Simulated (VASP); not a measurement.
# BaSbPt (P3m1) in VASP: single point with PBEsol

Aim: the single point of BaSbPt with PBEsol.

Program: VASP 6.6.1. These are calculated values, not measurements. Logs are shortened: lines on timing, memory, paths and dates and some standing lists are left out, and cuts for length are marked.

## (1) The cell of the first run

The structure is trigonal, space group P3m1 (No. 156). Conventional cell: a = 4.738 Å, b = 4.738 Å, c = 5.023 Å, α = 90.00°, β = 90.00°, γ = 120.00°. Within 4.7 Å of Ba (site symmetry 3m) lie 6 Sb at 3.61 to 3.83 Å and 6 Pt at 3.66 to 3.77 Å. Within 3.6 Å of Sb (site symmetry 3m) lie 3 Pt at 2.75 Å. Within 3.6 Å of Pt (site symmetry 3m) lie 3 Sb at 2.75 Å.

## (2) Single point, PBEsol (strained and its atoms moved)

INCAR reads:

```
PREC = Accurate ; ENCUT = 520
EDIFF = 1E-6 ; ISMEAR = 0
SIGMA = 0.1 ; LREAL = False
LASPH = True ; NELM = 100
ALGO = Normal ; ISIF = 2
LWAVE = False ; LCHARG = False
GGA = PS ; NBANDS = 20
```

KPOINTS reads:

```
Automatic mesh
0
Gamma
  9 9 8
```

POSCAR reads:

```
BaSbPt
1.0
    4.7383839282      0.0000000000      0.0000000000
   -2.3691919641      4.1035608547      0.0000000000
    0.0000000000      0.0000000000      5.0228074286
Ba Sb Pt
1 1 1
Direct
    0.0000000000      0.0000000000     -0.0055035745
    0.6666666700      0.3333333300      0.5268465741
    0.3333333300      0.6666666700      0.4786570004
```

Potentials or basis: VASP PAW PBE potentials, release 64 (Ba_sv, Sb, Pt).

The run is started by

```sh
$ cat potpaw_PBE.64/Ba_sv/POTCAR potpaw_PBE.64/Sb/POTCAR potpaw_PBE.64/Pt/POTCAR > POTCAR
$ mpirun -np 1 vasp_std > vasp.out
```

OUTCAR:

```text
PREC = Accurate
   ENCUT = 520
   EDIFF = 1E-6
   ISMEAR = 0
   LREAL = False
   LASPH = True
   NELM = 100
   ISIF = 2
   GGA = PS

 ion  position               nearest neighbor table
   1  0.000  0.000  0.994-   2 3.61   2 3.61   2 3.61   3 3.66   3 3.66   3 3.66   3 3.77   3 3.77
                             3 3.77   2 3.83   2 3.83   2 3.83
   2  0.667  0.333  0.527-   3 2.75   3 2.75   3 2.75   1 3.61   1 3.61   1 3.61   1 3.83   1 3.83
                             1 3.83
   3  0.333  0.667  0.479-   2 2.75   2 2.75   2 2.75   1 3.66   1 3.66   1 3.66   1 3.77   1 3.77
                             1 3.77

  LATTYP: Found a hexagonal cell.
 ALAT       =     4.7383839282
 C/A-ratio  =     1.0600254232

  Lattice vectors:

 A1 = (   4.7383839282,   0.0000000000,   0.0000000000)
 A2 = (  -2.3691919641,   4.1035608547,   0.0000000000)
 A3 = (   0.0000000000,   0.0000000000,   5.0228074286)

Analysis of symmetry for initial positions (statically):
=====================================================================
 Subroutine PRICEL returns:
 Original cell was already a primitive cell.

 Routine SETGRP: Setting up the symmetry group for a
 hexagonal supercell.

 Subroutine GETGRP returns: Found  6 space group operations
 (whereof  6 operations were pure point group operations)
 out of a pool of 24 trial point group operations.

The static configuration has the point symmetry C_3v.

Analysis of symmetry for dynamics (positions and initial velocities):
=====================================================================
 Subroutine PRICEL returns:
 Original cell was already a primitive cell.

 Routine SETGRP: Setting up the symmetry group for a
 hexagonal supercell.

 Subroutine GETGRP returns: Found  6 space group operations
 (whereof  6 operations were pure point group operations)
 out of a pool of 24 trial point group operations.

The dynamic configuration has the point symmetry C_3v.

 Subroutine INISYM returns: Found  6 space group operations
 (whereof  6 operations are pure point group operations),
 and found     1 'primitive' translations

----------------------------------------------------------------------------------------

                                     Primitive cell

  volume of cell :      97.6647

  direct lattice vectors                    reciprocal lattice vectors
     4.738383928  0.000000000  0.000000000     0.211042418  0.121845397  0.000000000
    -2.369191964  4.103560855  0.000000000     0.000000000  0.243690793  0.000000000
     0.000000000  0.000000000  5.022807429     0.000000000  0.000000000  0.199091845

  length of vectors
     4.738383928  4.738383928  5.022807429     0.243690793  0.243690793  0.199091845

  position of ions in fractional coordinates (direct lattice)
     0.000000000  0.000000000  0.994496426
     0.666666670  0.333333330  0.526846574
     0.333333330  0.666666670  0.478657000

  ion indices of the primitive-cell ions
   primitive index   ion index
                 1           1
                 2           2
                 3           3

----------------------------------------------------------------------------------------

 KPOINTS: Automatic mesh

Automatic generation of k-mesh.
 Grid dimensions read from file:
 generate k-points for:    9    9    8

 Generating k-lattice:

  Cartesian coordinates                     Fractional coordinates (reciprocal lattice)
     0.023449158  0.013538377  0.000000000     0.111111111  0.000000000  0.000000000
     0.000000000  0.027076755  0.000000000     0.000000000  0.111111111  0.000000000
     0.000000000  0.000000000  0.024886481     0.000000000  0.000000000  0.125000000

  Length of vectors
     0.027076755  0.027076755  0.024886481

  Shift w.r.t. Gamma in fractional coordinates (k-lattice)
     0.000000000  0.000000000  0.000000000

 Subroutine IBZKPT returns following result:
 ===========================================

 Found     81 irreducible k-points:

 Following reciprocal coordinates:
            Coordinates               Weight
  0.000000  0.000000  0.000000      1.000000
  0.111111  0.000000  0.000000      6.000000
  0.222222  0.000000  0.000000      6.000000
  0.333333  0.000000  0.000000      6.000000
  0.444444  0.000000  0.000000      6.000000
  0.111111  0.111111  0.000000      6.000000
[... 16 lines left out ...]
  0.222222  0.111111  0.125000     12.000000
 -0.111111  0.333333  0.125000     12.000000
 [... further k-points ...]
   k-points           NKPTS =     81   k-points in BZ     NKDIM =     81   number of bands    NBANDS=     20
   number of dos      NEDOS =    301   number of ions     NIONS =      3
   total plane-waves  NPLWV =  51840
   dimension x,y,z NGX =    36 NGY =   36 NGZ =   40
   dimension x,y,z NGXF=    72 NGYF=   72 NGZF=   80
   ions per type =               1   1   1
   NGX,Y,Z   is equivalent  to a cutoff of  12.63, 12.63, 13.24 a.u.
   NGXF,Y,Z  is equivalent  to a cutoff of  25.26, 25.26, 26.48 a.u.
 SYSTEM =  unknown system
   PREC   = accura    normal or accurate (medium, high low for compatibility)
   ISTART =      0    job   : 0-new  1-cont  2-samecut
   ICHARG =      2    charge: 1-file 2-atom 10-const
   ISPIN  =      1    spin polarized calculation?
   LNONCOLLINEAR =      F non collinear calculations
   LSORBIT =      F    spin-orbit coupling
   LASPH  =      T    aspherical Exc in radial PAW
   ENCUT  =  520.0 eV  38.22 Ry    6.18 a.u.   8.81  8.81  9.34*2*pi/ulx,y,z
   NELM   =    100;   NELMIN=  2; NELMDL= -5     # of ELM steps
   EDIFF  = 0.1E-05   stopping-criterion for ELM
   LREAL  =      F    real-space projection
[... 7 lines left out ...]
   TEBEG  =    0.0;   TEEND  =   0.0 temperature during run
   PSTRESS=    0.0 pullay stress
   NELECT =      25.0000    total number of electrons
   NUPDOWN=      -1.0000    fix difference up-down
   EMIN   =  10.00;   EMAX   =-10.00  energy-range for DOS
   EFERMI =   0.00;   METHOD = LEGACY
   ISMEAR =     0;   SIGMA  =   0.10  broadening in eV -4-tet -1-fermi 0-gaus
   EFERMI_NEDOS =   21; number of points for ismear=-14 and -15
   IALGO  =     38    algorithm
   IMIX   =      4    mixing-type and parameters
     AMIX     =   0.40;   BMIX     =  1.00
     AMIX_MAG =   1.60;   BMIX_MAG =  1.00
  volume/ion in A,a.u.               =      32.55       219.69
  Fermi-wavevector in a.u.,A,eV,Ry     =   1.039463  1.964300 14.700862  1.080483
  Thomas-Fermi vector in A             =   2.173994
   LORBIT       =      0    0 simple, 1 ext, 2 COOP (PROOUT), +10 PAW based schemes
   GGA     = PS    functional components
   LHFCALC =     F    Hartree Fock is set to
   AEXX    =    0.0000 exact exchange contribution
   IVDW    =     0    specifies the selected vdW correction
   LEPSILON=     F    determine dielectric tensor
   LRPA    =     F    only Hartree local field effects (RPA)
 non-spin polarized calculation
 Gauss-broadening in eV      SIGMA  =   0.10
  energy-cutoff  :      520.00
  volume of cell :       97.66
 maximum number of plane-waves:      2657
   NGX = 17   NGY = 17   NGZ = 19

 number of electron      25.0000001 magnetization

 Free energy of the ion-electron system (eV)
  ---------------------------------------------------
  ext. energy  EPLUGINS =         0.00000000
  ---------------------------------------------------
  free energy    TOTEN  =       -16.10249739 eV

  energy without entropy =      -16.08942720  energy(sigma->0) =      -16.09596230

 E-fermi :   4.1677     XC(G=0):  -9.4645

 val. band max:        4.1626428159   @ k =  -0.1111   0.3333   0.2500
 cond. band min:       4.1802913752   @ k =   0.0000   0.3333   0.1250
 fundamental gap:      0.0176485593
 Fermi energy:         4.1677391923

 k-point     1 :       0.0000    0.0000    0.0000
  band No.  band energies     occupation
      1     -23.4780      2.00000
      2      -8.6418      2.00000
      3      -8.5978      2.00000
      4      -8.5978      2.00000
      5      -5.4065      2.00000
      6       0.5743      2.00000
[... 12 lines left out ...]
     19       8.9856      0.00000
     20       9.1354      0.00000

 k-point     2 :       0.1111    0.0000    0.0000
  band No.  band energies     occupation
      1     -23.4763      2.00000
      2      -8.6451      2.00000
      3      -8.6297      2.00000
      4      -8.6045      2.00000
      5      -5.3098      2.00000
      6       0.4560      2.00000
[... 12 lines left out ...]
     19       8.6158      0.00000
     20       9.2764      0.00000

 k-point     3 :       0.2222    0.0000    0.0000
  band No.  band energies     occupation
      1     -23.4721      2.00000
      2      -8.7356      2.00000
      3      -8.6220      2.00000
      4      -8.6213      2.00000
      5      -5.0593      2.00000
      6       0.1866      2.00000
[... 12 lines left out ...]
     19       8.6964      0.00000
     20       9.5894      0.00000

 k-point     4 :       0.3333    0.0000    0.0000
  band No.  band energies     occupation
      1     -23.4672      2.00000
      2      -8.8355      2.00000
      3      -8.6402      2.00000
      4      -8.6074      2.00000
      5      -4.7577      2.00000
      6      -0.0756      2.00000
[... 12 lines left out ...]
     19       8.5796      0.00000
     20      10.3518      0.00000

 k-point     5 :       0.4444    0.0000    0.0000
  band No.  band energies     occupation
      1     -23.4640      2.00000
      2      -8.8967      2.00000
      3      -8.6525      2.00000
      4      -8.5976      2.00000
      5      -4.5464      2.00000
      6      -0.2238      2.00000
[... 12 lines left out ...]
     19       8.9623      0.00000
     20      10.1261      0.00000
[... 353 lines left out ...]
      6      -0.1670      2.00000
[... 12 lines left out ...]
     19       9.2794      0.00000
     20      10.1121      0.00000

 k-point    22 :       0.1111    0.1111    0.1250
  band No.  band energies     occupation
      1     -23.4728      2.00000
      2      -8.7085      2.00000
      3      -8.6500      2.00000
      4      -8.6177      2.00000
      5      -5.0850      2.00000
      6       0.2886      2.00000
[... 12 lines left out ...]
     19       8.9389      0.00000
     20       9.3777      0.00000

 k-point    23 :       0.2222    0.1111    0.1250
  band No.  band energies     occupation
      1     -23.4683      2.00000
      2      -8.7882      2.00000
      3      -8.6432      2.00000
      4      -8.6355      2.00000
      5      -4.8373      2.00000
      6       0.0575      2.00000
[... 12 lines left out ...]
     19       9.1368      0.00000
     20       9.5609      0.00000

 k-point    24 :      -0.1111    0.3333    0.1250
  band No.  band energies     occupation
      1     -23.4683      2.00000
      2      -8.7869      2.00000
      3      -8.6443      2.00000
      4      -8.6352      2.00000
      5      -4.8423      2.00000
      6       0.0798      2.00000
[... 12 lines left out ...]
     19       9.3849      0.00000
     20       9.6884      0.00000

 [... further k-points ...]
[... 5 lines left out ...]
  --------------------------------------------------------------------------------------
  -------------------------------------------------------------------------------------
  Total       -4.7443905     -4.7443905     -2.2942671      0.0000000     -0.0000000      0.0000000
  in kB      -77.8311337    -77.8311337    -37.6371655      0.0000000     -0.0000000      0.0000000
  external PRESSURE =     -64.4331443 kB  Pullay stress =       0.0000000 kB

 VOLUME and BASIS-vectors are now :
 -----------------------------------------------------------------------------
  energy-cutoff  :      520.00
  volume of cell :       97.66
      direct lattice vectors                 reciprocal lattice vectors
     4.738383928  0.000000000  0.000000000     0.211042418  0.121845397  0.000000000
    -2.369191964  4.103560855  0.000000000     0.000000000  0.243690793  0.000000000
     0.000000000  0.000000000  5.022807429     0.000000000  0.000000000  0.199091845

 POSITION                                       TOTAL-FORCE (eV/Angst)
 -----------------------------------------------------------------------------------
      0.00000      0.00000      4.99516         0.000000     -0.000000      0.249251
      2.36919      1.36785      2.64625        -0.000000     -0.000000     -0.498471
     -0.00000      2.73571      2.40420        -0.000000      0.000000      0.249220
 -----------------------------------------------------------------------------------
    total drift:                                0.000007     -0.000004     -0.000337

  FREE ENERGIE OF THE ION-ELECTRON SYSTEM (eV)
  ---------------------------------------------------
  free  energy   TOTEN  =       -16.1024973942 eV

  energy  without entropy=      -16.0894272032  energy(sigma->0) =      -16.09596230
```

Run time: 56 s. Hardware: 1 thread of Intel Xeon 6975P-C (Granite Rapids), shared host; peak memory 0.35 GiB.

Results:

| Quantity | Value |
| --- | --- |
| Free energy | -16.1025 eV |
| Pressure | -6.4 GPa |
| Largest force | 0.498 eV/Å |

Forces in eV/Å, atoms in the order of the input:
```
Ba   0.000  0.000  0.249
Sb   0.000  0.000 -0.498
Pt   0.000  0.000  0.249
```

Stress tensor (GPa, compression positive):
```
-7.78  0.00  0.00
 0.00 -7.78  0.00
 0.00  0.00 -3.76
```

Caveat: the cell differs from its parent crystal (strained and its atoms moved); the PAW data sets were made with another functional, which shifts forces and pressure a little; spin-orbit coupling is left out, which moves the levels of the heavy elements.
